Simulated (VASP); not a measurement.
# What goes wrong when P2W is relaxed with a bad input

Some relaxations of P2W get a fault in the input on purpose. Which of them show, and how? The starting structure is a measured crystal structure from the Crystallography Open Database. The first relaxation on each setting starts from this cell expanded by 3 % in volume.

Method: Kohn-Sham DFT with plane waves and PAW; PBEsol, in VASP 6.6.1.

### 1. Set-up

Symmetry: Cmc2_1, No. 36, orthorhombic system. Conventional cell: a = 3.165 Å, b = 11.160 Å, c = 4.973 Å, α = 90.00°, β = 90.00°, γ = 90.00°. Nearest to W lie 7 P at 2.48 to 2.49 Å. Nearest to P lie 1 P at 2.15 Å and 3 W at 2.49 Å. Nearest to P lie 1 P at 2.15 Å and 4 W at 2.48 to 2.49 Å. Farther neighbours are not listed.

### 2. Reference relaxation

This run starts from the cell of an earlier relaxation, which isn't shown; the restart sets up the plane waves anew.

File INCAR:

```
SYSTEM = P2W
PREC = Accurate
ENCUT = 450
EDIFF = 1E-06
NELM = 100
ISMEAR = 1
SIGMA = 0.15
LREAL = .FALSE.
ALGO = Normal
GGA = PS
NBANDS = 22
LORBIT = 11
LWAVE = .FALSE.
LCHARG = .FALSE.
KPAR = 4
IBRION = 2
NSW = 50
ISIF = 3
EDIFFG = -0.004
```

File POSCAR:

```
P2W
1.0
    1.5736427584     -5.5692820866      0.0000000000
    1.5736427584      5.5692820866      0.0000000000
    0.0000000000      0.0000000000      4.9496552062
W P
2 4
Direct
    0.0932360706      0.9067639294      0.5004196639
    0.9067639294      0.0932360706      0.0004196639
    0.2969187769      0.7030812231      0.2994539576
    0.7030812231      0.2969187769      0.7994539576
    0.4297817786      0.5702182214      0.6171263785
    0.5702182214      0.4297817786      0.1171263785
```

File KPOINTS:

```
Automatic mesh
0
Gamma
10 10 6
0 0 0
```

The projector-augmented-wave data sets are W and P (PBE family, release 64).

Launch:

```bash
> mpirun -np 4 vasp_std
```

Output:

```text
[banner, memory and clock lines left out]
running    4 mpi-ranks, on    1 nodes
 distrk:  each k-point on    1 cores,    4 groups
 distr:  one band on    1 cores,    1 groups

 POSCAR found type information on POSCAR W P
 POSCAR found :  2 types and       6 ions
|                                                                             |
|               ----> ADVICE to this user running VASP <----                  |
|                                                                             |
|     You enforced a specific xc type in the INCAR file but a different       |
|     [... a line on the potential file left out ...]
|     I HOPE YOU KNOW WHAT YOU ARE DOING!                                     |
|                                                                             |

 LDA part: xc-table for (Slater+PW92), standard interpolation
 POSCAR, INCAR and KPOINTS ok, starting setup
 FFT: planning ... GRIDC
 FFT: planning ... GRID_SOFT
 FFT: planning ... GRID
 WAVECAR not read
 entering main loop
       N       E                     dE             d eps       ncg     rms          rms(c)
DAV:   1     0.102147365973E+03    0.10215E+03   -0.12843E+04  5456   0.115E+03
DAV:   2    -0.459869261627E+02   -0.14813E+03   -0.13896E+03  6976   0.252E+02
DAV:   3    -0.553394246518E+02   -0.93525E+01   -0.90055E+01  7544   0.555E+01
DAV:   4    -0.555412437563E+02   -0.20182E+00   -0.20056E+00  7416   0.864E+00
DAV:   5    -0.555455937687E+02   -0.43500E-02   -0.43460E-02  7480   0.117E+00    0.380E+01
DAV:   6    -0.539878482267E+02    0.15577E+01   -0.67785E+00  8378   0.130E+01    0.159E+01
DAV:   7    -0.537448128179E+02    0.24304E+00   -0.12371E+00  7328   0.666E+00    0.914E+00
DAV:   8    -0.536692140516E+02    0.75599E-01   -0.22308E-01  7694   0.304E+00    0.666E-01
DAV:   9    -0.536685871398E+02    0.62691E-03   -0.16865E-02  7134   0.752E-01    0.488E-01
DAV:  10    -0.536683820073E+02    0.20513E-03   -0.15193E-03  6942   0.230E-01    0.237E-01
DAV:  11    -0.536683346922E+02    0.47315E-04   -0.34540E-04  7348   0.106E-01    0.672E-02
DAV:  12    -0.536683395869E+02   -0.48947E-05   -0.61437E-05  6954   0.519E-02    0.184E-02
DAV:  13    -0.536683377047E+02    0.18822E-05   -0.45354E-06  6704   0.126E-02    0.900E-03
DAV:  14    -0.536683370566E+02    0.64802E-06   -0.14010E-06  4912   0.746E-03
   1 F= -.53668337E+02 E0= -.53668033E+02  d E =-.536683E+02
 curvature:   0.00 expect dE= 0.000E+00 dE for cont linesearch  0.000E+00
 trial: gam= 0.00000 g(F)=  0.878E-06 g(S)=  0.302E-05 ort = 0.000E+00 (trialstep = 0.100E+01)
 search vector abs. value=  0.390E-05
 reached required accuracy - stopping structural energy minimisation
```

Wall time 64 s (4 MPI ranks of AMD EPYC 7R43, shared host); peak memory 1.2 GiB; 4.2 min of CPU time.

The logs omit lines about the potential files and the build; timing stands in the text.

Parts of OUTCAR (step 2):

```text
ion  position               nearest neighbor table
   1  0.093  0.907  0.500-   5 2.47   5 2.47   3 2.48   6 2.48   6 2.48   4 2.48   4 2.48   2 3.23
                             2 3.23
   2  0.907  0.093  0.000-   6 2.47   6 2.47   4 2.48   5 2.48   5 2.48   3 2.48   3 2.48   1 3.23
                             1 3.23
   3  0.297  0.703  0.299-   5 2.16   1 2.48   2 2.48   2 2.48
   4  0.703  0.297  0.799-   6 2.16   2 2.48   1 2.48   1 2.48
   5  0.430  0.570  0.617-   3 2.16   1 2.47   1 2.47   2 2.48   2 2.48   6 2.93   6 2.93
   6  0.570  0.430  0.117-   4 2.16   2 2.47   2 2.47   1 2.48   1 2.48   5 2.93   5 2.93

  LATTYP: Found a base centered orthorhombic cell.
 ALAT       =     3.1472855168
 B/A-ratio  =     3.5391019066
 C/A-ratio  =     1.5726743506

 Subroutine GETGRP returns: Found  4 space group operations
 (whereof  2 operations were pure point group operations)

The static configuration has the point symmetry C_1h.
 The point group associated with its full space group is C_2v.

 Found    124 irreducible k-points:

   k-points           NKPTS =    124   k-points in BZ     NKDIM =    124   number of bands    NBANDS=     22

   dimension x,y,z NGX =    40 NGY =   40 NGZ =   36
   dimension x,y,z NGXF=    80 NGYF=   80 NGZF=   72

   ENCUT  =  450.0 eV  33.07 Ry    5.75 a.u.  10.01 10.01  8.56*2*pi/ulx,y,z

   NELECT =      32.0000    total number of electrons

 k-points in reciprocal lattice and weights: Automatic mesh
   0.00000000  0.00000000  0.00000000       0.002
   0.10000000  0.00000000  0.00000000       0.007
   0.20000000  0.00000000  0.00000000       0.007
   0.30000000 -0.00000000  0.00000000       0.007
   0.40000000 -0.00000000  0.00000000       0.007
   0.50000000 -0.00000000  0.00000000       0.003
   0.10000000  0.10000000  0.00000000       0.003
   0.20000000  0.10000000  0.00000000       0.007
   0.30000000  0.10000000  0.00000000       0.007
[...]
-0.40000000  0.40000000  0.50000000       0.003
   0.50000000  0.50000000  0.50000000       0.002

 average (electrostatic) potential at core
       1 -36.0391       2 -36.0391       3 -79.6694       4 -79.6694       5 -79.9546
       6 -79.9546

 E-fermi :   9.2858

 k-point     1 :       0.0000    0.0000    0.0000
  band No.  band energies     occupation
    ...
     12       6.7591      2.00000
     13       7.1365      2.00000
     14       7.7407      2.00000
     15       8.0185      2.00000
     16       8.3943      2.00000
     17       9.5835     -0.01682
     18      10.6349     -0.00000
     19      10.6458     -0.00000
     20      11.3103     -0.00000
     21      12.1647     -0.00000
    ...

 k-point     2 :       0.1000    0.0000    0.0000
  band No.  band energies     occupation
    ...
     12       6.7043      2.00000
     13       7.0020      2.00000
     14       7.6673      2.00000
     15       8.1904      2.00000
     16       8.6395      2.00000
     17       9.9639     -0.00000
     18      10.3950     -0.00000
     19      10.9988     -0.00000
     20      11.4053     -0.00000
     21      12.0657     -0.00000
    ...

 k-point     3 :       0.2000    0.0000    0.0000
  band No.  band energies     occupation
    ...
     12       6.4155      2.00000
     13       6.7002      2.00000
     14       7.2697      2.00000
     15       8.3381      2.00000
     16       9.0802      2.06558
     17      10.0841     -0.00000
     18      10.3061     -0.00000
     19      11.4071     -0.00000
     20      11.6945     -0.00000
     21      12.3627      0.00000
    ...

  Total       -0.0026920     -0.0177869     -0.0071952      0.0000000      0.0000000      0.0000000
  in kB       -0.0497137     -0.3284732     -0.1328753      0.0000000      0.0000000      0.0000000
  external PRESSURE =      -0.1703541 kB  Pullay stress =       0.0000000 kB

  energy-cutoff  :      450.00
  volume of cell :       86.76
      direct lattice vectors                 reciprocal lattice vectors
     1.573642758 -5.569282087  0.000000000     0.317734122 -0.089778178  0.000000000
     1.573642758  5.569282087  0.000000000     0.317734122  0.089778178  0.000000000
     0.000000000  0.000000000  4.949655206     0.000000000  0.000000000  0.202034275

 POSITION                                       TOTAL-FORCE (eV/Angst)
 -----------------------------------------------------------------------------------
      1.57364      4.53077      2.47690         0.000000      0.000469      0.000041
      1.57364     -4.53077      0.00208         0.000000     -0.000469      0.000041
      1.57364      2.26203      1.48219         0.000000     -0.000158     -0.001836
      1.57364     -2.26203      3.95702         0.000000      0.000158     -0.001836
      1.57364      0.78213      3.05456         0.000000      0.001503      0.001795
      1.57364     -0.78213      0.57974         0.000000     -0.001503      0.001795
 -----------------------------------------------------------------------------------
    total drift:                               -0.000000      0.000000      0.000629

  FREE ENERGIE OF THE ION-ELECTRON SYSTEM (eV)
  ---------------------------------------------------
  free  energy   TOTEN  =       -53.6683370566 eV

  energy  without entropy=      -53.6674240473  energy(sigma->0) =      -53.66803272

 reached required accuracy - stopping structural energy minimisation

 total charge
# of ion       s       p       d       tot
------------------------------------------
    1        0.562   0.686   4.468   5.716
    2        0.562   0.686   4.468   5.716
    3        1.030   1.454   0.000   2.484
    4        1.030   1.454   0.000   2.484
    5        1.022   1.465   0.000   2.487
    6        1.022   1.465   0.000   2.487
--------------------------------------------------
tot          5.228   7.209   8.936  21.373

[... 3 further parts left out ...]
```

CONTCAR:

```
P2W
   1.00000000000000
     1.5736427583999999   -5.5692820866000003    0.0000000000000000
     1.5736427583999999    5.5692820866000003    0.0000000000000000
     0.0000000000000000    0.0000000000000000    4.9496552062000001
  W               P
     2     4
Direct
     0.0932360705999997    0.9067639294000003    0.5004196638999971
     0.9067639294000003    0.0932360705999997    0.0004196638999971
     0.2969187769000001    0.7030812230999999    0.2994539576000008
     0.7030812230999999    0.2969187769000001    0.7994539576000008
     0.4297817786000024    0.5702182213999976    0.6171263784999965
     0.5702182213999976    0.4297817786000024    0.1171263784999965
```

The PAW data sets were made with PBE, which is usual practice but a small mismatch for other functionals. The data set W keeps the semicore shell frozen, which is cheaper and a little less accurate. The run keeps the 4 symmetry operations of its start, so it cannot find a distortion of lower symmetry.

The reference relaxation ends at 14.460 Å³ an atom.

### 3. Relaxation with the cell held fixed (ISIF = 2)

A slip made on purpose: the cell held fixed (ISIF = 2). Against step 2 the input has ISIF = 2 (also changed: NELM).

INCAR, as its differences from that of step 2:

```diff
@@ -4,3 +4,3 @@
 EDIFF = 1E-06
-NELM = 100
+NELM = 60
 ISMEAR = 1
@@ -17,3 +17,3 @@
 NSW = 50
-ISIF = 3
+ISIF = 2
 EDIFFG = -0.004
```

File POSCAR:

```
P2W
1.0
    1.5981188408     -5.6352006229      0.0000000000
    1.5981188408      5.6352006229      0.0000000000
    0.0000000000      0.0000000000      5.0224428065
W P
2 4
Direct
    0.0931400000      0.9068600000      0.5000000000
    0.9068600000      0.0931400000      0.0000000000
    0.2980000000      0.7020000000      0.3003000000
    0.7020000000      0.2980000000      0.8003000000
    0.4299000000      0.5701000000      0.6167000000
    0.5701000000      0.4299000000      0.1167000000
```

KPOINTS is that of step 2.

Launch:

```bash
> mpirun -np 4 vasp_std
```

Output:

```text
[banner, memory and clock lines left out]
running    4 mpi-ranks, on    1 nodes
[...]
[... a notice as in an earlier step ...]

 LDA part: xc-table for (Slater+PW92), standard interpolation
 POSCAR, INCAR and KPOINTS ok, starting setup
[...]
entering main loop
       N       E                     dE             d eps       ncg     rms          rms(c)
DAV:   1     0.100042970826E+03    0.10004E+03   -0.12795E+04  5456   0.115E+03
DAV:   2    -0.458873065202E+02   -0.14593E+03   -0.13718E+03  6932   0.246E+02
DAV:   3    -0.553995359725E+02   -0.95122E+01   -0.91486E+01  7744   0.556E+01
DAV:   4    -0.555892751540E+02   -0.18974E+00   -0.18831E+00  7290   0.818E+00
[...]
DAV:  12    -0.535693927152E+02   -0.45431E-05   -0.58016E-05  6866   0.500E-02    0.177E-02
DAV:  13    -0.535693907763E+02    0.19389E-05   -0.49190E-06  6764   0.125E-02    0.828E-03
DAV:  14    -0.535693902378E+02    0.53853E-06   -0.14898E-06  5142   0.739E-03
   1 F= -.53569390E+02 E0= -.53568877E+02  d E =-.535694E+02
[... from here on, the cycles between the ionic steps are left out ...]
   2 F= -.53572868E+02 E0= -.53572347E+02  d E =-.347810E-02
   3 F= -.53572879E+02 E0= -.53572358E+02  d E =-.348881E-02
   4 F= -.53573446E+02 E0= -.53572933E+02  d E =-.566933E-03
   5 F= -.53573510E+02 E0= -.53573000E+02  d E =-.631132E-03
   6 F= -.53573550E+02 E0= -.53573033E+02  d E =-.394532E-04
 trial-energy change:   -0.000039  1 .order   -0.000043   -0.000086    0.000000
 step:   1.0824(harm=  1.0824)  dis= 0.00101  next Energy=   -53.573553 (dE=-0.427E-04)
 reached required accuracy - stopping structural energy minimisation
```

Elapsed: 4.7 min, on 4 MPI ranks; peak memory 1.4 GiB.

Parts of OUTCAR (step 3):

```text
  Total       -4.4449228     -4.6906647     -4.3602841      0.0000000      0.0000000      0.0000000
  in kB      -78.7247615    -83.0771370    -77.2257118      0.0000000      0.0000000      0.0000000
  external PRESSURE =     -79.6758701 kB  Pullay stress =       0.0000000 kB

 POSITION                                       TOTAL-FORCE (eV/Angst)
 -----------------------------------------------------------------------------------
      1.59812      4.58213      2.50854         0.000000     -0.001843      0.002360
      1.59812     -4.58213      5.01976         0.000000      0.001843      0.002360
      1.59812      2.26902      1.50533         0.000000      0.002667     -0.000309
      1.59812     -2.26902      4.01656         0.000000     -0.002667     -0.000309
      1.59812      0.77732      3.10292         0.000000     -0.002645     -0.002051
      1.59812     -0.77732      0.59170         0.000000      0.002645     -0.002051
 -----------------------------------------------------------------------------------
    total drift:                               -0.000000     -0.000000     -0.002539

  FREE ENERGIE OF THE ION-ELECTRON SYSTEM (eV)
  ---------------------------------------------------
  free  energy   TOTEN  =       -53.5735496341 eV

  energy  without entropy=      -53.5720005757  energy(sigma->0) =      -53.57303328

[... 2 parts as in an earlier step ...]

[... 2 further parts left out ...]
[key lines of the parts left out:]
E-fermi :   8.7515
```

With the cell held fixed (ISIF = 2) the cell ends at 15.077 Å³ an atom, +4.27 % from the reference.

### 4. Relaxation with too few ionic steps

A slip made on purpose: too few ionic steps. Against step 2 the input has NSW = 2 (also changed: NELM).

INCAR, as its differences from that of step 3:

```diff
@@ -16,4 +16,4 @@
 IBRION = 2
-NSW = 50
-ISIF = 2
+NSW = 2
+ISIF = 3
 EDIFFG = -0.004
```

POSCAR is that of step 3.

KPOINTS is that of step 3.

Launch:

```bash
> mpirun -np 4 vasp_std
```

Output:

```text
[... set-up lines as in an earlier step ...]
 entering main loop
       N       E                     dE             d eps       ncg     rms          rms(c)
[... 14 cycles as in an earlier step ...]
   1 F= -.53569390E+02 E0= -.53568877E+02  d E =-.535694E+02
[...]
N       E                     dE             d eps       ncg     rms          rms(c)
DAV:   1    -0.537633679433E+02   -0.19398E+00   -0.19993E+01  5720   0.272E+01    0.116E+01
DAV:   2    -0.534363102698E+02    0.32706E+00   -0.55870E-01  6788   0.451E+00    0.685E+00
DAV:   3    -0.532903430077E+02    0.14597E+00   -0.34741E-01  6176   0.319E+00    0.123E+00
DAV:   4    -0.532903122550E+02    0.30753E-04   -0.86154E-03  6898   0.561E-01    0.732E-01
DAV:   5    -0.532902335909E+02    0.78664E-04   -0.15827E-03  6938   0.202E-01    0.986E-02
DAV:   6    -0.532901954301E+02    0.38161E-04   -0.18327E-04  7638   0.871E-02    0.500E-02
DAV:   7    -0.532901934490E+02    0.19811E-05   -0.13776E-05  6752   0.223E-02    0.277E-02
DAV:   8    -0.532901923098E+02    0.11392E-05   -0.22014E-06  5000   0.860E-03    0.113E-02
DAV:   9    -0.532901915605E+02    0.74933E-06   -0.12683E-06  4324   0.610E-03
   2 F= -.53290192E+02 E0= -.53290024E+02  d E =0.279199E+00
 trial-energy change:    0.279199  1 .order    0.314858   -0.536972    1.166688
 step:   0.3435(harm=  0.3152)  dis= 0.00335  next Energy=   -53.663063 (dE=-0.937E-01)
```

The job ended after 3 min (4 MPI ranks; peak memory 1.3 GiB).

OUTCAR, selected parts (step 4):

```text
  Total        9.2836172     11.3090171      9.9386251      0.0000000      0.0000000      0.0000000
  in kB      184.4988291    224.7508024    197.5161900      0.0000000      0.0000000      0.0000000
  external PRESSURE =     202.2552739 kB  Pullay stress =       0.0000000 kB

 POSITION                                       TOTAL-FORCE (eV/Angst)
 -----------------------------------------------------------------------------------
      1.53797      4.40890      2.41708         0.000000     -0.056343      0.028323
      1.53797     -4.40890      4.83522         0.000000      0.056343      0.028323
      1.53797      2.18736      1.44695         0.000000      0.678223      0.093584
      1.53797     -2.18736      3.86509         0.000000     -0.678223      0.093584
      1.53797      0.75040      2.98899         0.000000      0.518390     -0.121907
      1.53797     -0.75040      0.57085         0.000000     -0.518390     -0.121907
 -----------------------------------------------------------------------------------
    total drift:                               -0.000000     -0.000000      0.000466

  FREE ENERGIE OF THE ION-ELECTRON SYSTEM (eV)
  ---------------------------------------------------
  free  energy   TOTEN  =       -53.2901915605 eV

  energy  without entropy=      -53.2896899385  energy(sigma->0) =      -53.29002435

[... 1 part as in an earlier step ...]

[... 2 further parts left out ...]
[key lines of the parts left out:]
E-fermi :  10.2447
```

The relaxation used up its 2 ionic steps (NSW) before forces and stress met EDIFFG.

(Part 1 of 2 ends here.)

[Lines on the potential files, build, host, timing and source positions are cut from VASP's logs without a mark.]

[Logs are printed without paths, hosts, clocks, repeated set-up lines and the standing remarks that a program may print on its own settings, such as how far it seeks lower states.]

[Hosts, paths, dates, database ids (printed as entryN), source tags and the programs' standing remarks are cut or masked in the printed files.]
